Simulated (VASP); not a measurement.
# YSb (I4/mmm) in VASP: a series of runs, part 2 of 2

VASP 6.6.1. Earlier steps stand in the parts before.

## 3. Single point, PBEsol (strain -0.025 along x and y, -0.050 along z, atoms carried along)

File INCAR:

```
PREC = Accurate ; ENCUT = 520
EDIFF = 1E-6 ; ISMEAR = 0
SIGMA = 0.15 ; LREAL = False
LASPH = True ; NELM = 60
ALGO = Normal ; ISIF = 2
LWAVE = False ; LCHARG = False
GGA = PS ; NBANDS = 15
```

File KPOINTS:

```
Automatic mesh
0
Gamma
  14 14 14
```

File POSCAR:

```
YSb
1.0
    0.0000000000      3.0176250000      2.9402500000
    3.0176250000      0.0000000000      2.9402500000
    3.0176250000      3.0176250000      0.0000000000
Y Sb
1 1
Direct
    0.5000000000      0.5000000000      0.5000000000
    0.0000000000      0.0000000000      0.0000000000
```

Potentials or basis: VASP PAW PBE potentials, release 64 (Y_sv, Sb).

Command:

```
$ cat potpaw_PBE.64/Y_sv/POTCAR potpaw_PBE.64/Sb/POTCAR > POTCAR
$ mpirun -np 1 vasp_std > vasp.out
```

OUTCAR:

```text
PREC = Accurate
   ENCUT = 520
   EDIFF = 1E-6
   ISMEAR = 0
   LREAL = False
   LASPH = True
   NELM = 60
   ISIF = 2
   GGA = PS

 ion  position               nearest neighbor table
   1  0.500  0.500  0.500-   2 2.94   2 2.94   2 3.02   2 3.02   2 3.02   2 3.02
   2  0.000  0.000  0.000-   1 2.94   1 2.94   1 3.02   1 3.02   1 3.02   1 3.02

  LATTYP: Found a body centered tetragonal cell.
 ALAT       =     4.2675662012
 C/A-ratio  =     1.3779516762

  Lattice vectors:

 A1 = (   0.0000000000,  -3.0176250000,  -2.9402500000)
 A2 = (   0.0000000000,   3.0176250000,  -2.9402500000)
 A3 = (   3.0176250000,   0.0000000000,   2.9402500000)

Analysis of symmetry for initial positions (statically):
=====================================================================
 Subroutine PRICEL returns:
 Original cell was already a primitive cell.

 Routine SETGRP: Setting up the symmetry group for a
 body centered tetragonal supercell.

 Subroutine GETGRP returns: Found 16 space group operations
 (whereof 16 operations were pure point group operations)
 out of a pool of 16 trial point group operations.

The static configuration has the point symmetry D_4h.

Analysis of symmetry for dynamics (positions and initial velocities):
=====================================================================
 Subroutine PRICEL returns:
 Original cell was already a primitive cell.

 Routine SETGRP: Setting up the symmetry group for a
 body centered tetragonal supercell.

 Subroutine GETGRP returns: Found 16 space group operations
 (whereof 16 operations were pure point group operations)
 out of a pool of 16 trial point group operations.

The dynamic configuration has the point symmetry D_4h.

 Subroutine INISYM returns: Found 16 space group operations
 (whereof 16 operations are pure point group operations),
 and found     1 'primitive' translations

----------------------------------------------------------------------------------------

                                     Primitive cell

  volume of cell :      53.5482

  direct lattice vectors                    reciprocal lattice vectors
     0.000000000  3.017625000  2.940250000    -0.165693219  0.165693219  0.170053567
     3.017625000  0.000000000  2.940250000     0.165693219 -0.165693219  0.170053567
     3.017625000  3.017625000  0.000000000     0.165693219  0.165693219 -0.170053567

  length of vectors
     4.213209074  4.213209074  4.267566201     0.289528412  0.289528412  0.289528412

  position of ions in fractional coordinates (direct lattice)
     0.500000000  0.500000000  0.500000000
     0.000000000  0.000000000  0.000000000

  ion indices of the primitive-cell ions
   primitive index   ion index
                 1           1
                 2           2

----------------------------------------------------------------------------------------

 KPOINTS: Automatic mesh

Automatic generation of k-mesh.
 Grid dimensions read from file:
 generate k-points for:   14   14   14

 Generating k-lattice:

  Cartesian coordinates                     Fractional coordinates (reciprocal lattice)
    -0.011835230  0.011835230  0.012146683     0.071428571  0.000000000  0.000000000
     0.011835230 -0.011835230  0.012146683     0.000000000  0.071428571  0.000000000
     0.011835230  0.011835230 -0.012146683    -0.000000000 -0.000000000  0.071428571

  Length of vectors
     0.020680601  0.020680601  0.020680601

  Shift w.r.t. Gamma in fractional coordinates (k-lattice)
     0.000000000  0.000000000  0.000000000

 Subroutine IBZKPT returns following result:
 ===========================================

 Found    244 irreducible k-points:

 Following reciprocal coordinates:
            Coordinates               Weight
  0.000000  0.000000  0.000000      1.000000
  0.071429  0.000000  0.000000      8.000000
  0.142857  0.000000  0.000000      8.000000
  0.214286  0.000000  0.000000      8.000000
  0.285714  0.000000  0.000000      8.000000
  0.357143  0.000000  0.000000      8.000000
[... 16 lines left out ...]
  0.214286  0.142857  0.000000      8.000000
  0.285714  0.142857  0.000000      8.000000
 [... further k-points ...]
   k-points           NKPTS =    244   k-points in BZ     NKDIM =    244   number of bands    NBANDS=     15
   number of dos      NEDOS =    301   number of ions     NIONS =      2
   total plane-waves  NPLWV =  32768
   dimension x,y,z NGX =    32 NGY =   32 NGZ =   32
   dimension x,y,z NGXF=    64 NGYF=   64 NGZF=   64
   ions per type =               1   1
   NGX,Y,Z   is equivalent  to a cutoff of  12.63, 12.63, 12.47 a.u.
   NGXF,Y,Z  is equivalent  to a cutoff of  25.25, 25.25, 24.93 a.u.
 SYSTEM =  unknown system
   PREC   = accura    normal or accurate (medium, high low for compatibility)
   ISTART =      0    job   : 0-new  1-cont  2-samecut
   ICHARG =      2    charge: 1-file 2-atom 10-const
   ISPIN  =      1    spin polarized calculation?
   LNONCOLLINEAR =      F non collinear calculations
   LSORBIT =      F    spin-orbit coupling
   LASPH  =      T    aspherical Exc in radial PAW
   ENCUT  =  520.0 eV  38.22 Ry    6.18 a.u.   7.83  7.83  7.93*2*pi/ulx,y,z
   NELM   =     60;   NELMIN=  2; NELMDL= -5     # of ELM steps
   EDIFF  = 0.1E-05   stopping-criterion for ELM
   LREAL  =      F    real-space projection
   EDIFFG = 0.1E-04   stopping-criterion for IOM
   NSW    =      0    number of steps for IOM
   IBRION =     -1    ionic relax: 0-MD 1-quasi-New 2-CG
   NFREE  =      0    steps in history (QN), initial steepest desc. (CG)
   ISIF   =      2    stress and relaxation
   ISYM   =      2    0-nonsym 1-usesym 2-fastsym
   POTIM  = 0.5000    time-step for ionic-motion
   TEBEG  =    0.0;   TEEND  =   0.0 temperature during run
   PSTRESS=    0.0 pullay stress
   NELECT =      16.0000    total number of electrons
   NUPDOWN=      -1.0000    fix difference up-down
   EMIN   =  10.00;   EMAX   =-10.00  energy-range for DOS
   EFERMI =   0.00;   METHOD = LEGACY
   ISMEAR =     0;   SIGMA  =   0.15  broadening in eV -4-tet -1-fermi 0-gaus
   EFERMI_NEDOS =   21; number of points for ismear=-14 and -15
   IALGO  =     38    algorithm
   IMIX   =      4    mixing-type and parameters
     AMIX     =   0.40;   BMIX     =  1.00
     AMIX_MAG =   1.60;   BMIX_MAG =  1.00
  volume/ion in A,a.u.               =      26.77       180.68
  Fermi-wavevector in a.u.,A,eV,Ry     =   1.094460  2.068230 16.297639  1.197843
  Thomas-Fermi vector in A             =   2.230765
   LORBIT       =      0    0 simple, 1 ext, 2 COOP (PROOUT), +10 PAW based schemes
   GGA     = PS    functional components
   LHFCALC =     F    Hartree Fock is set to
   AEXX    =    0.0000 exact exchange contribution
   IVDW    =     0    specifies the selected vdW correction
   LEPSILON=     F    determine dielectric tensor
   LRPA    =     F    only Hartree local field effects (RPA)
 non-spin polarized calculation
 Gauss-broadening in eV      SIGMA  =   0.15
  energy-cutoff  :      520.00
  volume of cell :       53.55
 maximum number of plane-waves:      1455
   NGX = 15   NGY = 15   NGZ = 15

 number of electron      16.0000000 magnetization

 Free energy of the ion-electron system (eV)
  ---------------------------------------------------
  ext. energy  EPLUGINS =         0.00000000
  ---------------------------------------------------
  free energy    TOTEN  =       -13.71014815 eV

  energy without entropy =      -13.70628190  energy(sigma->0) =      -13.70821503

 E-fermi :   5.7972     XC(G=0): -10.2292

 val. band max:        5.7883715716   @ k =  -0.0714   0.0000   0.0714
 cond. band min:       5.8110720607   @ k =   0.1429   0.0000   0.0714
 fundamental gap:      0.0227004890
 Fermi energy:         5.7971928885

 k-point     1 :       0.0000    0.0000    0.0000
  band No.  band energies     occupation
      1     -36.5868      2.00000
      2     -16.6115      2.00000
      3     -16.6093      2.00000
      4     -16.6093      2.00000
      5      -4.4329      2.00000
      6       6.7399      0.00000
      7       6.7399      0.00000
      8       6.8126      0.00000
      9       6.8126      0.00000
     10       6.8311      0.00000
     11       7.0002      0.00000
     12       7.5782      0.00000
     13       7.6943      0.00000
     14      10.6394      0.00000
[... 401 lines left out ...]
      2     -16.6914      2.00000
      3     -16.6283      2.00000
      4     -16.6205      2.00000
      5      -3.5899      2.00000
      6       3.1803      2.00000
      7       4.5815      2.00000
      8       4.9080      2.00000
      9       6.7556      0.00000
     10       8.1560      0.00000
     11       8.6914      0.00000
     12       9.7718      0.00000
     13      10.5440      0.00000
     14      13.0475      0.00000
     15      14.3738      0.00000

 [... further k-points ...]
[... 5 lines left out ...]
  --------------------------------------------------------------------------------------
  -------------------------------------------------------------------------------------
  Total        1.1344540      1.1344540      2.8794650      0.0000000     -0.0000000      0.0000000
  in kB       33.9431919     33.9431919     86.1544260      0.0000000     -0.0000000      0.0000000
  external PRESSURE =      51.3469366 kB  Pullay stress =       0.0000000 kB

 VOLUME and BASIS-vectors are now :
 -----------------------------------------------------------------------------
  energy-cutoff  :      520.00
  volume of cell :       53.55
      direct lattice vectors                 reciprocal lattice vectors
     0.000000000  3.017625000  2.940250000    -0.165693219  0.165693219  0.170053567
     3.017625000  0.000000000  2.940250000     0.165693219 -0.165693219  0.170053567
     3.017625000  3.017625000  0.000000000     0.165693219  0.165693219 -0.170053567

 POSITION                                       TOTAL-FORCE (eV/Angst)
 -----------------------------------------------------------------------------------
      3.01762      3.01762      2.94025         0.000000      0.000000     -0.000000
      0.00000      0.00000      0.00000        -0.000000     -0.000000      0.000000
 -----------------------------------------------------------------------------------
    total drift:                               -0.000000     -0.000000      0.000000

  FREE ENERGIE OF THE ION-ELECTRON SYSTEM (eV)
  ---------------------------------------------------
  free  energy   TOTEN  =       -13.7101481502 eV

  energy  without entropy=      -13.7062819002  energy(sigma->0) =      -13.70821503
```

It took 96 s on 1 thread of Intel Xeon Platinum 8488C (Sapphire Rapids), shared host; peak memory 0.37 GiB.

Results:

```yaml
Free_energy: -13.7101 eV
Pressure: 5.1 GPa
Band_gap_on_the_k_mesh: none (metal or under the smearing width)
```

Stress tensor (GPa, compression positive):
```
3.39 0.00 0.00
0.00 3.39 0.00
0.00 0.00 8.62
```

Levels at points of the mesh, in eV from the Fermi level:
```csv
k point,band 4,band 5,band 6,band 7,band 8,band 9,band 10,band 11,band 12,band 13
"(0.00, 0.00, 0.00)",-22.41,-10.23,0.94,0.94,1.02,1.02,1.03,1.20,1.78,1.90
"(0.50, 0.00, 0.00)",-22.41,-8.42,-4.52,-1.95,-1.91,3.11,3.20,3.49,3.56,6.35
"(0.50, 0.50, 0.00)",-22.46,-8.86,-2.89,-0.74,-0.74,-0.68,2.84,3.38,3.93,3.93
"(0.50, 0.00, 0.50)",-22.45,-8.92,-3.06,-0.67,-0.58,-0.58,2.77,3.42,3.88,4.00
```

Caveat: the PAW data sets were made with another functional, which shifts forces and pressure a little. Spin-orbit coupling is left out, which matters for the levels of Sb.
